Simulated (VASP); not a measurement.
# CrCl3 (R-3) in VASP: notebook

Runs on CrCl3. Level: PBEsol+D3(BJ). Tasks: single point, relaxation of cell and atoms.

All numbers are computed with VASP 6.6.1; they aren't measurements. Logs are shortened: lines on timing, memory, paths and dates and some standing lists are left out, and cuts for length are marked.

### Step 1. The cell of the first run

The structure is trigonal, space group R-3 (No. 148). The conventional cell has a = 5.846 Å, b = 5.846 Å, c = 16.707 Å, α = 90.00°, β = 90.00°, γ = 120.00°. Within 3.1 Å of Cr (site symmetry 3) lie 6 Cl at 2.32 Å. Cl (site symmetry 1) has 2 Cr at 2.32 Å within 3.1 Å.

### Step 2. Single point, PBEsol+D3(BJ), collinear spin, antiferromagnetic start

The input, INCAR:

```
SYSTEM = CrCl3
PREC = Accurate ; ENCUT = 520
EDIFF = 1E-6 ; ISMEAR = 0
SIGMA = 0.02 ; LREAL = .False.
LASPH = .True. ; NELM = 150
ALGO = Normal ; ISIF = 2
LWAVE = .False. ; LCHARG = .False.
ISPIN = 2 ; MAGMOM = 3 -3 0 0 0 0 0 0
LORBIT = 11 ; LMAXMIX = 4
GGA = PS ; IVDW = 12
NBANDS = 47
```

The input, KPOINTS:

```
Automatic mesh
0
Gamma
  6 6 6
  0 0 0
```

The input, POSCAR:

```
CrCl3
1.0
    2.9231380063      1.6876745148      5.5688692419
   -2.9231380063      1.6876745148      5.5688692419
    0.0000000000     -3.3753490297      5.5688692419
Cr Cl
2 6
Direct
    0.3335334694      0.3335334694      0.3335334694
    0.6664665321      0.6664665321      0.6664665321
    0.7293773078      0.0784990754      0.4301621927
    0.9215009221      0.5698378023      0.2706226981
    0.0784990754      0.4301621927      0.7293773078
    0.5698378023      0.2706226981      0.9215009221
    0.2706226981      0.9215009221      0.5698378023
    0.4301621927      0.7293773078      0.0784990754
```

Potentials or basis: VASP PAW PBE potentials, release 64 (Cr_pv, Cl).

Launch:

```bash
cat potpaw_PBE.64/Cr_pv/POTCAR potpaw_PBE.64/Cl/POTCAR > POTCAR
mpirun -np 1 vasp_std > vasp.out
```

OUTCAR:

```text
SYSTEM = CrCl3
   PREC = Accurate
   ENCUT = 520
   EDIFF = 1E-6
   ISMEAR = 0
   LREAL = .False.
   LASPH = .True.
   NELM = 150
   ISIF = 2
   ISPIN = 2
   LORBIT = 11
   GGA = PS
   IVDW = 12
 IVDW          = 12

 ion  position               nearest neighbor table
   1  0.334  0.334  0.334-   4 2.32   7 2.32   6 2.32   3 2.32   8 2.32   5 2.32
   2  0.666  0.666  0.666-   5 2.32   3 2.32   8 2.32   7 2.32   6 2.32   4 2.32
   3  0.729  0.078  0.430-   2 2.32   1 2.32
   4  0.922  0.570  0.271-   1 2.32   2 2.32
   5  0.078  0.430  0.729-   2 2.32   1 2.32
   6  0.570  0.271  0.922-   1 2.32   2 2.32
   7  0.271  0.922  0.570-   1 2.32   2 2.32
   8  0.430  0.729  0.078-   2 2.32   1 2.32

  LATTYP: Found a trigonal (rhomboedric) cell.
 ALAT       =     6.5119340987
 COS(alpha) =     0.5969966639

  Lattice vectors:

 A1 = (   2.9231380063,   1.6876745148,   5.5688692419)
 A2 = (  -2.9231380063,   1.6876745148,   5.5688692419)
 A3 = (   0.0000000000,  -3.3753490297,   5.5688692419)

Analysis of symmetry for initial positions (statically):
=====================================================================
 Subroutine PRICEL returns:
 Original cell was already a primitive cell.

 Routine SETGRP: Setting up the symmetry group for a
 trigonal (rhombohedral) supercell.

 Subroutine GETGRP returns: Found  6 space group operations
 (whereof  6 operations were pure point group operations)
 out of a pool of 12 trial point group operations.

The static configuration has the point symmetry S_6 .

Analysis of symmetry for dynamics (positions and initial velocities):
=====================================================================
 Subroutine PRICEL returns:
 Original cell was already a primitive cell.

 Routine SETGRP: Setting up the symmetry group for a
 trigonal (rhombohedral) supercell.

 Subroutine GETGRP returns: Found  6 space group operations
 (whereof  6 operations were pure point group operations)
 out of a pool of 12 trial point group operations.

The dynamic configuration has the point symmetry S_6 .

Analysis of structural, dynamic, and magnetic symmetry:
=====================================================================
 Subroutine PRICEL returns:
 Original cell was already a primitive cell.

 Routine SETGRP: Setting up the symmetry group for a
 trigonal (rhombohedral) supercell.

 Subroutine GETGRP returns: Found  6 space group operations
 (whereof  6 operations were pure point group operations)
 out of a pool of 12 trial point group operations.

The overall configuration has the point symmetry S_6 .

 Subroutine INISYM returns: Found  6 space group operations
 (whereof  6 operations are pure point group operations),
 and found     1 'primitive' translations

----------------------------------------------------------------------------------------

                                     Primitive cell

  volume of cell :     164.8376

  direct lattice vectors                    reciprocal lattice vectors
     2.923138006  1.687674515  5.568869242     0.171049057  0.098755219  0.059856556
    -2.923138006  1.687674515  5.568869242    -0.171049057  0.098755219  0.059856556
     0.000000000 -3.375349030  5.568869242     0.000000000 -0.197510438  0.059856556

  length of vectors
     6.511934099  6.511934099  6.511934099     0.206381154  0.206381154  0.206381154

  position of ions in fractional coordinates (direct lattice)
     0.333533469  0.333533469  0.333533469
     0.666466532  0.666466532  0.666466532
     0.729377308  0.078499075  0.430162193
     0.921500922  0.569837802  0.270622698
     0.078499075  0.430162193  0.729377308
     0.569837802  0.270622698  0.921500922
     0.270622698  0.921500922  0.569837802
     0.430162193  0.729377308  0.078499075

  ion indices of the primitive-cell ions
   primitive index   ion index
                 1           1
                 2           2
                 3           3
                 4           4
                 5           5
                 6           6
                 7           7
                 8           8

[... 55 lines left out ...]
   total plane-waves  NPLWV = 110592
   dimension x,y,z NGX =    48 NGY =   48 NGZ =   48
   dimension x,y,z NGXF=    96 NGYF=   96 NGZF=   96
   ions per type =               2   6
   NGX,Y,Z   is equivalent  to a cutoff of  12.25, 12.25, 12.25 a.u.
   NGXF,Y,Z  is equivalent  to a cutoff of  24.51, 24.51, 24.51 a.u.
 SYSTEM =  CrCl3
   PREC   = accura    normal or accurate (medium, high low for compatibility)
   ISTART =      0    job   : 0-new  1-cont  2-samecut
   ICHARG =      2    charge: 1-file 2-atom 10-const
   ISPIN  =      2    spin polarized calculation?
   LNONCOLLINEAR =      F non collinear calculations
   LSORBIT =      F    spin-orbit coupling
   LASPH  =      T    aspherical Exc in radial PAW
   ENCUT  =  520.0 eV  38.22 Ry    6.18 a.u.  12.11 12.11 12.11*2*pi/ulx,y,z
   NELM   =    150;   NELMIN=  2; NELMDL= -5     # of ELM steps
   EDIFF  = 0.1E-05   stopping-criterion for ELM
   LREAL  =      F    real-space projection
   EDIFFG = 0.1E-04   stopping-criterion for IOM
   NSW    =      0    number of steps for IOM
   IBRION =     -1    ionic relax: 0-MD 1-quasi-New 2-CG
   NFREE  =      0    steps in history (QN), initial steepest desc. (CG)
   ISIF   =      2    stress and relaxation
   ISYM   =      2    0-nonsym 1-usesym 2-fastsym
   POTIM  = 0.5000    time-step for ionic-motion
   TEBEG  =    0.0;   TEEND  =   0.0 temperature during run
   PSTRESS=    0.0 pullay stress
   NELECT =      66.0000    total number of electrons
   NUPDOWN=      -1.0000    fix difference up-down
   EMIN   =  10.00;   EMAX   =-10.00  energy-range for DOS
   EFERMI =   0.00;   METHOD = LEGACY
   ISMEAR =     0;   SIGMA  =   0.02  broadening in eV -4-tet -1-fermi 0-gaus
   EFERMI_NEDOS =   21; number of points for ismear=-14 and -15
   IALGO  =     38    algorithm
   IMIX   =      4    mixing-type and parameters
     AMIX     =   0.40;   BMIX     =  1.00
     AMIX_MAG =   1.60;   BMIX_MAG =  1.00
  volume/ion in A,a.u.               =      20.60       139.05
  Fermi-wavevector in a.u.,A,eV,Ry     =   1.206621  2.280182 19.809173  1.455933
  Thomas-Fermi vector in A             =   2.342282
   LORBIT       =     11    0 simple, 1 ext, 2 COOP (PROOUT), +10 PAW based schemes
   GGA     = PS    functional components
   LHFCALC =     F    Hartree Fock is set to
   AEXX    =    0.0000 exact exchange contribution
   IVDW    =    12    specifies the selected vdW correction
   LEPSILON=     F    determine dielectric tensor
   LRPA    =     F    only Hartree local field effects (RPA)
 spin polarized calculation
 Gauss-broadening in eV      SIGMA  =   0.02
  energy-cutoff  :      520.00
  volume of cell :      164.84
 maximum number of plane-waves:      4461
   NGX = 25   NGY = 25   NGZ = 25

 number of electron      66.0000000 magnetization       0.0000000

 number of electron      66.0000000 magnetization      -0.0000000

 Free energy of the ion-electron system (eV)
  ---------------------------------------------------
  ext. energy  EPLUGINS =         0.00000000
  ---------------------------------------------------
  free energy    TOTEN  =       -41.25223046 eV

  energy without entropy =      -41.25223046  energy(sigma->0) =      -41.25223046

 E-fermi :   3.0395     XC(G=0):  -9.6171

 val. band max:        2.7978730151   @ k =   0.5000  -0.0000   0.0000
 cond. band min:       4.5946121215   @ k =   0.5000   0.3333   0.1667
 fundamental gap:      1.7967391064
 Fermi energy:         3.0395129805

 spin component 1

 k-point     1 :       0.0000    0.0000    0.0000
  band No.  band energies     occupation
      1     -40.9433      1.00000
      2     -40.9433      1.00000
      3     -40.9282      1.00000
      4     -38.1532      1.00000
      5     -38.1532      1.00000
      6     -38.1403      1.00000
[... 1141 lines left out ...]
     44      11.0512      0.00000
     45      11.4095      0.00000

 [... further k-points ...]

 spin component 2

 k-point     1 :       0.0000    0.0000    0.0000
  band No.  band energies     occupation
      1     -40.9433      1.00000
      2     -40.9433      1.00000
      3     -40.9282      1.00000
      4     -38.1532      1.00000
      5     -38.1532      1.00000
      6     -38.1403      1.00000
[... 1141 lines left out ...]
     44      11.0512      0.00000
     45      11.4095      0.00000

 [... further k-points ...]

 [bands above 45 left out]

------------------------ aborting loop because EDIFF is reached ----------------------------------------

 Edisp (eV)   -1.77778

 E8    (eV) :    -1.0475

  FORCE on cell =-STRESS in cart. coord.  units (eV):
  Direction    XX          YY          ZZ          XY          YZ          ZX
  --------------------------------------------------------------------------------------
  -------------------------------------------------------------------------------------
  Total      -0.09826    -0.09826    -0.08098     0.00000     0.00000     0.00000
  in kB      -0.95508    -0.95508    -0.78709     0.00000     0.00000     0.00000
  external pressure =       -0.90 kB  Pullay stress =        0.00 kB

 VOLUME and BASIS-vectors are now :
 -----------------------------------------------------------------------------
  energy-cutoff  :      520.00
  volume of cell :      164.84
      direct lattice vectors                 reciprocal lattice vectors
     2.923138006  1.687674515  5.568869242     0.171049057  0.098755219  0.059856556
    -2.923138006  1.687674515  5.568869242    -0.171049057  0.098755219  0.059856556
     0.000000000 -3.375349030  5.568869242     0.000000000 -0.197510438  0.059856556

 POSITION                                       TOTAL-FORCE (eV/Angst)
 -----------------------------------------------------------------------------------
      0.00000     -0.00000      5.57221         0.000000      0.000000     -0.001761
      0.00000     -0.00000     11.13439         0.000000     -0.000000      0.001761
      1.90261     -0.08852      6.89447         0.000803      0.001028      0.001223
      1.02796      1.60345      9.81213        -0.000489      0.001209     -0.001223
     -1.02796     -1.60345      6.89447         0.000489     -0.001209      0.001223
      0.87465     -1.69196      9.81213         0.001292     -0.000181     -0.001223
     -1.90261      0.08852      9.81213        -0.000803     -0.001028     -0.001223
     -0.87465      1.69196      6.89447        -0.001292      0.000181      0.001223
 -----------------------------------------------------------------------------------
    total drift:                                0.000000     -0.000000      0.000014

  FREE ENERGIE OF THE ION-ELECTRON SYSTEM (eV)
  ---------------------------------------------------
  free  energy   TOTEN  =       -43.0300095047 eV

  energy  without entropy=      -43.0300095047  energy(sigma->0) =      -43.03000950

 total charge

# of ion       s       p       d       tot
------------------------------------------
    1        0.277   6.301   4.066  10.644
    2        0.277   6.301   4.066  10.644
    3        1.596   3.494   0.000   5.090
    4        1.596   3.494   0.000   5.090
    5        1.596   3.494   0.000   5.090
    6        1.596   3.494   0.000   5.090
    7        1.596   3.494   0.000   5.090
    8        1.596   3.494   0.000   5.090
--------------------------------------------------
tot         10.128  33.566   8.132  51.826

 magnetization (x)

# of ion       s       p       d       tot
------------------------------------------
    1        0.013   0.023   2.715   2.751
    2       -0.013  -0.023  -2.715  -2.751
    3       -0.000   0.000   0.000   0.000
    4        0.000  -0.000   0.000  -0.000
    5       -0.000   0.000   0.000   0.000
    6        0.000  -0.000   0.000  -0.000
    7        0.000  -0.000   0.000  -0.000
    8       -0.000   0.000   0.000   0.000
--------------------------------------------------
tot          0.000   0.000   0.000   0.000
```

It took 12 min on 1 thread of Intel Xeon Platinum 8124M at 3.00GHz (Skylake/Cascade Lake), shared host; peak memory 0.68 GiB.

What came out:

| Quantity | Value |
| --- | --- |
| Free energy | -43.0300 eV |
| Pressure | -0.1 GPa |
| Band gap on the k mesh | 1.80 eV, indirect (least direct gap 1.84 eV) |
| Net moment | 0.00 μB per cell |
| Site moments | Cr +2.75, -2.75; Cl +0.00, -0.00 μB |
| Valence electrons inside the program's atomic spheres | Cr 10.64; Cl 5.09 |
| Dispersion energy per atom | -0.222 eV |

Caveat: the PAW data sets were made with another functional, which shifts forces and pressure a little. A k mesh can miss the band edges.

### Step 3. Relaxation of cell and atoms, PBEsol+D3(BJ), collinear spin, antiferromagnetic start

This run uses another cell than the first one, of 23.20 Å³/atom, 1.126 times its volume.

The input, INCAR:

```
SYSTEM = CrCl3
  PREC = Accurate
  ENCUT = 600
  EDIFF = 1E-6
  ISMEAR = 0
  SIGMA = 0.02
  LREAL = .False.
  LASPH = .True.
  NELM = 150
  ALGO = Normal
  ISIF = 3
  LWAVE = .False.
  LCHARG = .False.
  ISPIN = 2
  MAGMOM = 3 -3 0 0 0 0 0 0
  LORBIT = 11
  LMAXMIX = 4
  GGA = PS
  IVDW = 12
  IBRION = 2
  NSW = 80
  EDIFFG = -0.005
  KPAR = 4
```

The input, KPOINTS:

```
regular mesh
0
Gamma
  6 6 6
  0 0 0
```

The input, POSCAR:

```
CrCl3
1.0
    2.9980550308      1.7309278791      5.9617363935
   -2.9980550308      1.7309278791      5.9617363935
    0.0000000000     -3.4618557582      5.9617363935
Cr Cl
2 6
Direct
    0.3334694100      0.3334694100      0.3334694100
    0.6665305900      0.6665305900      0.6665305900
    0.7189922000      0.0743753200      0.4306540800
    0.9256246800      0.5693459200      0.2810078000
    0.0743753200      0.4306540800      0.7189922000
    0.5693459200      0.2810078000      0.9256246800
    0.2810078000      0.9256246800      0.5693459200
    0.4306540800      0.7189922000      0.0743753200
```

Potentials or basis: VASP PAW PBE potentials, release 64 (Cr_pv, Cl).

Launch:

```bash
cat potpaw_PBE.64/Cr_pv/POTCAR potpaw_PBE.64/Cl/POTCAR > POTCAR
mpirun -np 4 vasp_std > vasp.out
```

Run time: 69 min. Hardware: 4 MPI ranks of Intel Xeon 6975P-C (Granite Rapids), shared host; peak memory 0.96 GiB.

It converged, with:

- Free energy: -43.0349 eV
- Relaxed volume: 20.58 Å³/atom
- Relaxed cell: a = 6.508 Å, b = 6.508 Å, c = 6.508 Å, α = 53.37°, β = 53.37°, γ = 53.37°
- Space group after relaxing (to 0.05 Å): R-3 (No. 148)
- Energy gained by relaxing: 23.9 meV/atom
- Ionic steps: 43
- Pressure after relaxing: 0.0 GPa
- Largest force after relaxing: 0.004 eV/Å
- Band gap on the k mesh: 1.79 eV, indirect (least direct gap 1.84 eV)
- Net moment: 0.00 μB per cell
- Site moments: Cr +2.75, -2.75; Cl +0.00, -0.00 μB
- Valence electrons inside the program's atomic spheres: Cr 10.64; Cl 5.09
- Dispersion energy per atom: -0.223 eV

Forces on the atoms (eV/Å):
```
Cr   0.000  0.000  0.000
Cr   0.000  0.000  0.000
Cl  -0.002 -0.004  0.001
Cl   0.002 -0.003 -0.001
Cl  -0.002  0.003  0.001
Cl  -0.004  0.000 -0.001
Cl   0.002  0.004 -0.001
Cl   0.004  0.000  0.001
```

Step by step:
```tsv
step	energy change (eV)	largest force (eV/Å)	pressure (GPa)	volume (Å³)
1	0.0000	0.2995	-3.52	185.63
3	-0.0602	0.1409	-2.58	182.71
5	-0.1142	0.2294	-0.25	176.89
7	-0.1341	0.3451	2.96	172.77
9	-0.1444	0.0939	-0.36	174.37
11	-0.1504	0.0271	-0.95	173.79
13	-0.1576	0.2488	-1.21	167.32
15	-0.1615	0.2234	3.60	167.35
17	-0.1758	0.0193	0.21	167.99
19	-0.1859	0.0689	-0.06	166.00
21	-0.1885	0.0722	0.48	164.99
23	-0.1888	0.0854	0.77	164.53
25	-0.1894	0.0664	0.57	164.46
27	-0.1905	0.0146	-0.07	164.16
29	-0.1906	0.0146	0.03	164.21
31	-0.1906	0.0151	0.03	164.21
33	-0.1906	0.0141	0.01	164.25
35	-0.1907	0.0124	-0.01	164.38
37	-0.1907	0.0135	-0.01	164.49
39	-0.1908	0.0078	0.11	164.47
41	-0.1908	0.0065	0.08	164.49
43	-0.1908	0.0042	0.00	164.62
```

Final structure:
```yaml
crystal:
  lattice:
    - [2.92230, 1.68719, 5.56459]
    - [-2.92230, 1.68719, 5.56459]
    - [0.00000, -3.37438, 5.56459]
  atoms:
    - { symbol: Cr, position: [0.33352, 0.33352, 0.33352] }
    - { symbol: Cr, position: [0.66648, 0.66648, 0.66648] }
    - { symbol: Cl, position: [0.72977, 0.07857, 0.42987] }
    - { symbol: Cl, position: [0.92143, 0.57013, 0.27023] }
    - { symbol: Cl, position: [0.07857, 0.42987, 0.72977] }
    - { symbol: Cl, position: [0.57013, 0.27023, 0.92143] }
    - { symbol: Cl, position: [0.27023, 0.92143, 0.57013] }
    - { symbol: Cl, position: [0.42987, 0.72977, 0.07857] }
```

Levels at points of the mesh, in eV from the valence-band top:
Spin up:
```
           k point  band 30  band 31  band 32  band 33  band 34  band 35  band 36  band 37
(0.00, 0.00, 0.00)    -1.08    -0.49    -0.22    -0.22     1.93     1.93     2.24     2.58
(0.50, 0.00, 0.00)    -1.29    -0.48    -0.31     0.00     1.85     1.96     2.27     2.42
(0.50, 0.50, 0.00)    -1.31    -0.44    -0.23    -0.02     1.81     1.92     2.31     2.39
(0.50, 0.50, 0.50)    -1.26    -0.35    -0.19    -0.19     1.86     1.86     2.31     2.58
```
Spin down:
```csv
k point,band 31,band 32,band 33,band 34,band 35,band 36
"(0.00, 0.00, 0.00)",-0.49,-0.22,-0.22,1.93,1.93,2.24
"(0.50, 0.00, 0.00)",-0.48,-0.31,0.00,1.85,1.96,2.27
"(0.50, 0.50, 0.00)",-0.44,-0.23,-0.02,1.81,1.92,2.31
"(0.50, 0.50, 0.50)",-0.35,-0.19,-0.19,1.86,1.86,2.31
```

Caveat: the PAW data sets were made with another functional, which shifts forces and pressure a little.
